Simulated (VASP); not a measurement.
# YS (Fm-3m) in VASP: a series of runs

Runs on YS. Level: r2SCAN. Tasks: relaxation of cell and atoms, vibrations by finite differences.

All numbers are computed with VASP 6.6.1; they aren't measurements. Logs are shortened: lines on timing, memory, paths and dates and some standing lists are left out, and cuts for length are marked.

## Step 1: The cell of the first run

The structure is cubic, space group Fm-3m (No. 225). Conventional cell: a = 5.487 Å, b = 5.487 Å, c = 5.487 Å, α = 90.00°, β = 90.00°, γ = 90.00°. Within 3.6 Å of Y (site symmetry m-3m) lie 6 S at 2.74 Å. Within 3.6 Å of S (site symmetry m-3m) lie 6 Y at 2.74 Å.

## Step 2: Relaxation of cell and atoms, r2SCAN

Contents of INCAR:

```
PREC = Accurate
ENCUT = 520
EDIFF = 1E-7
ISMEAR = 0
SIGMA = 0.02
LREAL = F
LASPH = T
NELM = 60
ALGO = Normal
ISIF = 3
LWAVE = F
LCHARG = F
METAGGA = R2SCAN
LMIXTAU = T
IBRION = 2
NSW = 80
EDIFFG = -0.002
```

Contents of KPOINTS:

```
Automatic mesh
0
Gamma
  10 10 10
```

Contents of POSCAR:

```
YS
1.0
    0.0000000000      2.7436500000      2.7436500000
    2.7436500000      0.0000000000      2.7436500000
    2.7436500000      2.7436500000      0.0000000000
Y S
1 1
Direct
    0.5000000000      0.5000000000      0.5000000000
    0.0000000000      0.0000000000      0.0000000000
```

Potentials or basis: VASP PAW PBE potentials, release 64 (Y_sv, S).

Launch:

```bash
$ cat potpaw_PBE.64/Y_sv/POTCAR potpaw_PBE.64/S/POTCAR > POTCAR
$ mpirun -np 1 vasp_std > vasp.out
```

OUTCAR:

```text
PREC = Accurate
   ENCUT = 520
   EDIFF = 1E-7
   ISMEAR = 0
   LREAL = F
   LASPH = T
   NELM = 60
   ISIF = 3
   METAGGA = R2SCAN
   IBRION = 2
   NSW = 80
   EDIFFG = -0.002

 ion  position               nearest neighbor table
   1  0.500  0.500  0.500-   2 2.74   2 2.74   2 2.74   2 2.74   2 2.74   2 2.74
   2  0.000  0.000  0.000-   1 2.74   1 2.74   1 2.74   1 2.74   1 2.74   1 2.74

  LATTYP: Found a face centered cubic cell.
 ALAT       =     5.4873000000

  Lattice vectors:

 A1 = (   0.0000000000,   2.7436500000,   2.7436500000)
 A2 = (   2.7436500000,   0.0000000000,   2.7436500000)
 A3 = (   2.7436500000,   2.7436500000,   0.0000000000)

Analysis of symmetry for initial positions (statically):
=====================================================================
 Subroutine PRICEL returns:
 Original cell was already a primitive cell.

 Routine SETGRP: Setting up the symmetry group for a
 face centered cubic supercell.

 Subroutine GETGRP returns: Found 48 space group operations
 (whereof 48 operations were pure point group operations)
 out of a pool of 48 trial point group operations.

The static configuration has the point symmetry O_h .

Analysis of symmetry for dynamics (positions and initial velocities):
=====================================================================
 Subroutine PRICEL returns:
 Original cell was already a primitive cell.

 Routine SETGRP: Setting up the symmetry group for a
 face centered cubic supercell.

 Subroutine GETGRP returns: Found 48 space group operations
 (whereof 48 operations were pure point group operations)
 out of a pool of 48 trial point group operations.

The dynamic configuration has the point symmetry O_h .

 Subroutine INISYM returns: Found 48 space group operations
 (whereof 48 operations are pure point group operations),
 and found     1 'primitive' translations

----------------------------------------------------------------------------------------

                                     Primitive cell

  volume of cell :      41.3063

  direct lattice vectors                    reciprocal lattice vectors
     0.000000000  2.743650000  2.743650000    -0.182238988  0.182238988  0.182238988
     2.743650000  0.000000000  2.743650000     0.182238988 -0.182238988  0.182238988
     2.743650000  2.743650000  0.000000000     0.182238988  0.182238988 -0.182238988

  length of vectors
     3.880107040  3.880107040  3.880107040     0.315647187  0.315647187  0.315647187

  position of ions in fractional coordinates (direct lattice)
     0.500000000  0.500000000  0.500000000
     0.000000000  0.000000000  0.000000000

  ion indices of the primitive-cell ions
   primitive index   ion index
                 1           1
                 2           2

----------------------------------------------------------------------------------------

 KPOINTS: Automatic mesh

Automatic generation of k-mesh.
 Grid dimensions read from file:
 generate k-points for:   10   10   10

 Generating k-lattice:

  Cartesian coordinates                     Fractional coordinates (reciprocal lattice)
    -0.018223899  0.018223899  0.018223899     0.100000000  0.000000000  0.000000000
     0.018223899 -0.018223899  0.018223899     0.000000000  0.100000000  0.000000000
     0.018223899  0.018223899 -0.018223899     0.000000000  0.000000000  0.100000000

  Length of vectors
     0.031564719  0.031564719  0.031564719

  Shift w.r.t. Gamma in fractional coordinates (k-lattice)
     0.000000000  0.000000000  0.000000000

 Subroutine IBZKPT returns following result:
 ===========================================

 Found     47 irreducible k-points:

 Following reciprocal coordinates:
            Coordinates               Weight
  0.000000  0.000000  0.000000      1.000000
  0.100000  0.000000  0.000000      8.000000
  0.200000  0.000000  0.000000      8.000000
  0.300000  0.000000  0.000000      8.000000
  0.400000  0.000000  0.000000      8.000000
  0.500000  0.000000  0.000000      4.000000
[... 16 lines left out ...]
  0.300000  0.300000  0.000000      6.000000
  0.400000  0.300000  0.000000     24.000000
 [... further k-points ...]
   k-points           NKPTS =     47   k-points in BZ     NKDIM =     47   number of bands    NBANDS=     12
   number of dos      NEDOS =    301   number of ions     NIONS =      2
   total plane-waves  NPLWV =  27000
   dimension x,y,z NGX =    30 NGY =   30 NGZ =   30
   dimension x,y,z NGXF=    60 NGYF=   60 NGZF=   60
   ions per type =               1   1
   NGX,Y,Z   is equivalent  to a cutoff of  12.85, 12.85, 12.85 a.u.
   NGXF,Y,Z  is equivalent  to a cutoff of  25.71, 25.71, 25.71 a.u.
 SYSTEM =  unknown system
   PREC   = accura    normal or accurate (medium, high low for compatibility)
   ISTART =      0    job   : 0-new  1-cont  2-samecut
   ICHARG =      2    charge: 1-file 2-atom 10-const
   ISPIN  =      1    spin polarized calculation?
   LNONCOLLINEAR =      F non collinear calculations
   LSORBIT =      F    spin-orbit coupling
   LASPH  =      T    aspherical Exc in radial PAW
   ENCUT  =  520.0 eV  38.22 Ry    6.18 a.u.   7.21  7.21  7.21*2*pi/ulx,y,z
   NELM   =     60;   NELMIN=  2; NELMDL= -5     # of ELM steps
   EDIFF  = 0.1E-06   stopping-criterion for ELM
   LREAL  =      F    real-space projection
   EDIFFG = -.2E-02   stopping-criterion for IOM
   NSW    =     80    number of steps for IOM
   IBRION =      2    ionic relax: 0-MD 1-quasi-New 2-CG
   NFREE  =      1    steps in history (QN), initial steepest desc. (CG)
   ISIF   =      3    stress and relaxation
   ISYM   =      2    0-nonsym 1-usesym 2-fastsym
   POTIM  = 0.5000    time-step for ionic-motion
   TEBEG  =    0.0;   TEEND  =   0.0 temperature during run
   PSTRESS=    0.0 pullay stress
   NELECT =      17.0000    total number of electrons
   NUPDOWN=      -1.0000    fix difference up-down
   EMIN   =  10.00;   EMAX   =-10.00  energy-range for DOS
   EFERMI =   0.00;   METHOD = LEGACY
   ISMEAR =     0;   SIGMA  =   0.02  broadening in eV -4-tet -1-fermi 0-gaus
   EFERMI_NEDOS =   21; number of points for ismear=-14 and -15
   IALGO  =     38    algorithm
   IMIX   =      4    mixing-type and parameters
     AMIX     =   0.40;   BMIX     =  1.00
     AMIX_MAG =   1.60;   BMIX_MAG =  1.00
  volume/ion in A,a.u.               =      20.65       139.37
  Fermi-wavevector in a.u.,A,eV,Ry     =   1.217734  2.301184 20.175754  1.482876
  Thomas-Fermi vector in A             =   2.353044
   LORBIT       =      0    0 simple, 1 ext, 2 COOP (PROOUT), +10 PAW based schemes
   METAGGA = R2SCAN    functional components
   LHFCALC =     F    Hartree Fock is set to
   AEXX    =    0.0000 exact exchange contribution
   IVDW    =     0    specifies the selected vdW correction
   LEPSILON=     F    determine dielectric tensor
   LRPA    =     F    only Hartree local field effects (RPA)
 conjugate gradient relaxation of ions
 non-spin polarized calculation
 Gauss-broadening in eV      SIGMA  =   0.02
  energy-cutoff  :      520.00
  volume of cell :       41.31
 maximum number of plane-waves:      1139
 NGX is ok and might be reduce to    30
   NGX = 15   NGY = 15   NGZ = 15

--------------------------------------- Ionic step        1  -------------------------------------------

 number of electron      16.9999999 magnetization

 Free energy of the ion-electron system (eV)
  ---------------------------------------------------
  ext. energy  EPLUGINS =         0.00000000
  ---------------------------------------------------
  free energy    TOTEN  =       -32.82395670 eV

  energy without entropy =      -32.82353909  energy(sigma->0) =      -32.82374789

------------------------ aborting loop because EDIFF is reached ----------------------------------------

  FORCE on cell =-STRESS in cart. coord.  units (eV):
  Direction    XX          YY          ZZ          XY          YZ          ZX
  --------------------------------------------------------------------------------------
  -------------------------------------------------------------------------------------
  Total        0.5419409      0.5419409      0.5419409      0.0000000      0.0000000     -0.0000000
  in kB       21.0206604     21.0206604     21.0206604      0.0000000      0.0000000     -0.0000000
  external PRESSURE =      21.0206604 kB  Pullay stress =       0.0000000 kB
[... 57 lines left out ...]
  energy  without entropy=      -32.8243564942  energy(sigma->0) =      -32.82456985

--------------------------------------- Ionic step        3  -------------------------------------------

 number of electron      16.9999999 magnetization

 Free energy of the ion-electron system (eV)
  ---------------------------------------------------
  ext. energy  EPLUGINS =         0.00000000
  ---------------------------------------------------
  free energy    TOTEN  =       -32.82935486 eV

  energy without entropy =      -32.82893500  energy(sigma->0) =      -32.82914493

 E-fermi :   7.0045     XC(G=0): -10.9624

 val. band max:        6.9866467377   @ k =  -0.1000   0.1000   0.0000
 cond. band min:       7.0050693229   @ k =   0.1000   0.0000   0.0000
 fundamental gap:      0.0184225852
 Fermi energy:         7.0045118036

 k-point     1 :       0.0000    0.0000    0.0000
  band No.  band energies     occupation
      1     -38.2004      2.00000
      2     -17.4787      2.00000
      3     -17.4787      2.00000
      4     -17.4787      2.00000
      5      -9.0516      2.00000
      6       3.0382      2.00000
      7       3.0382      2.00000
      8       3.0382      2.00000
      9       6.8022      2.00000
     10       6.8022      2.00000
     11       6.8022      2.00000
     12       7.6605      0.00000
[... 331 lines left out ...]
 k-point    24 :       0.4000    0.3000    0.0000
  band No.  band energies     occupation
      1     -38.1712      2.00000
      2     -17.7426      2.00000
      3     -17.5777      2.00000
      4     -17.5668      2.00000
      5      -8.3378      2.00000
      6       0.5149      2.00000
      7       2.0484      2.00000
      8       2.2156      2.00000
      9       5.3205      2.00000
     10       8.9097      0.00000
     11      10.1705      0.00000
     12      10.4107      0.00000

 [... further k-points ...]

------------------------ aborting loop because EDIFF is reached ----------------------------------------

  FORCE on cell =-STRESS in cart. coord.  units (eV):
  Direction    XX          YY          ZZ          XY          YZ          ZX
  --------------------------------------------------------------------------------------
  -------------------------------------------------------------------------------------
  Total        0.0009481      0.0009481      0.0009481      0.0000000      0.0000000      0.0000000
  in kB        0.0360416      0.0360416      0.0360416      0.0000000      0.0000000      0.0000000
  external PRESSURE =       0.0360416 kB  Pullay stress =       0.0000000 kB
[... 17 lines left out ...]
  FREE ENERGIE OF THE ION-ELECTRON SYSTEM (eV)
  ---------------------------------------------------
  free  energy   TOTEN  =       -32.8293548649 eV

  energy  without entropy=      -32.8289349995  energy(sigma->0) =      -32.82914493

 reached required accuracy - stopping structural energy minimisation
```

Wall time 6.4 min (1 thread of Intel Xeon Platinum 8488C (Sapphire Rapids), shared host); peak memory 0.21 GiB.

What came out:

```yaml
Free_energy: -32.8294 eV
Relaxed_volume: 21.07 Å³/atom
Relaxed_cell: a = 3.906 Å, b = 3.906 Å, c = 3.906 Å, α = 60.00°, β = 60.00°, γ = 60.00°
Space_group_after_relaxing_to_0.1_Å: Fm-3m (No. 225)
Energy_gained_by_relaxing: 2.7 meV/atom
Ionic_steps: 3
Pressure_after_relaxing: 0.0 GPa
Band_gap_on_the_k_mesh: zero (an odd number of electrons rules out a gap without spin polarisation)
```

Step by step:
```csv
step,energy change (eV),largest force (eV/Å),pressure (GPa),volume (Å³)
1,0.0000,0.0000,2.10,41.31
2,-0.0008,0.0000,-1.80,42.95
3,-0.0054,0.0000,0.00,42.15
```

Final structure:
```xyz
2
Lattice="0.0000 2.7622 2.7622 2.7622 0.0000 2.7622 2.7622 2.7622 0.0000" Properties=species:S:1:pos:R:3 pbc="T T T"
Y     2.7622    2.7622    2.7622
S     0.0000    0.0000    0.0000
```

Caveat: the PAW data sets were made with another functional, which shifts forces and pressure a little.

## Step 3: Relaxation of cell and atoms, r2SCAN

This run uses another cell than the first one, of 21.07 Å³/atom.

INCAR is that of step 2.

KPOINTS is that of step 2.

Contents of POSCAR:

```
YS                                      
1.0
    0.0000000000      2.7621598841      2.7621598841
    2.7621598841     -0.0000000000      2.7621598841
    2.7621598841      2.7621598841      0.0000000000
  Y               S             
     1     1
Direct
     0.5000000000000000    0.5000000000000000    0.5000000000000000
     0.0000000000000000    0.0000000000000000    0.0000000000000000
```

Potentials or basis: VASP PAW PBE potentials, release 64 (Y_sv, S).

Launch:

```bash
$ cat potpaw_PBE.64/Y_sv/POTCAR potpaw_PBE.64/S/POTCAR > POTCAR
$ mpirun -np 1 vasp_std > vasp.out
```

Wall time 2.1 min (1 thread of Intel Xeon Platinum 8488C (Sapphire Rapids), shared host); peak memory 0.2 GiB.

The run converged. Its results:

| Item | Value |
| --- | --- |
| Free energy | -32.8296 eV |
| Pressure after relaxing | 0.0 GPa |
| Band gap on the k mesh | zero (an odd number of electrons rules out a gap without spin polarisation) |

Final structure:
```
Y S
1.0
     0.00000    2.76216    2.76216
     2.76216    0.00000    2.76216
     2.76216    2.76216    0.00000
Y S
1 1
Direct
  0.50000 0.50000 0.50000
  0.00000 0.00000 0.00000
```

Levels at points of the mesh, in eV from the Fermi level:
| k point | band 5 | band 6 | band 7 | band 8 | band 9 | band 10 | band 11 | band 12 |
| --- | --- | --- | --- | --- | --- | --- | --- | --- |
| (0.00, 0.00, 0.00) | -16.06 | -3.97 | -3.97 | -3.97 | -0.20 | -0.20 | -0.20 | 0.66 |
| (0.50, 0.00, 0.00) | -14.80 | -7.57 | -5.75 | -5.75 | 2.07 | 2.71 | 2.80 | 2.80 |
| (0.50, 0.50, 0.00) | -15.44 | -6.10 | -4.69 | -4.69 | -2.37 | 1.90 | 3.40 | 3.79 |

Caveat: the relaxation stopped at its first step, so nothing moved; the PAW data sets were made with another functional, which shifts forces and pressure a little.

## Step 4: Vibrations by finite differences, r2SCAN

This run uses another cell than the first one, of 21.07 Å³/atom.

Contents of INCAR:

```
SYSTEM = YS
PREC = Accurate ; ENCUT = 520
EDIFF = 1E-8 ; ISMEAR = 0
SIGMA = 0.02 ; LREAL = .FALSE.
LASPH = .TRUE. ; NELM = 60
ALGO = Normal ; ISIF = 3
LWAVE = .FALSE. ; LCHARG = .FALSE.
METAGGA = R2SCAN ; LMIXTAU = .TRUE.
IBRION = 6 ; NFREE = 2
POTIM = 0.015 ; NSW = 1
```

Contents of KPOINTS:

```
regular mesh
0
G
  10 10 10
  0 0 0
```

POSCAR: that of step 3 with these lines changed.

```diff
@@ -3,3 +3,3 @@
     0.0000000000      2.7621598841      2.7621598841
-    2.7621598841     -0.0000000000      2.7621598841
+    2.7621598841      0.0000000000      2.7621598841
     2.7621598841      2.7621598841      0.0000000000
```

Launch:

```bash
$ cat potpaw_PBE.64/Y_sv/POTCAR potpaw_PBE.64/S/POTCAR > POTCAR
$ mpirun -np 1 vasp_std > vasp.out
```

It took 87 min on 1 thread of Intel Xeon Platinum 8488C (Sapphire Rapids), shared host; peak memory 0.41 GiB.

The run converged, but its numbers aren't listed here, since they failed a check.

Caveat: the PAW data sets were made with another functional, which shifts forces and pressure a little.
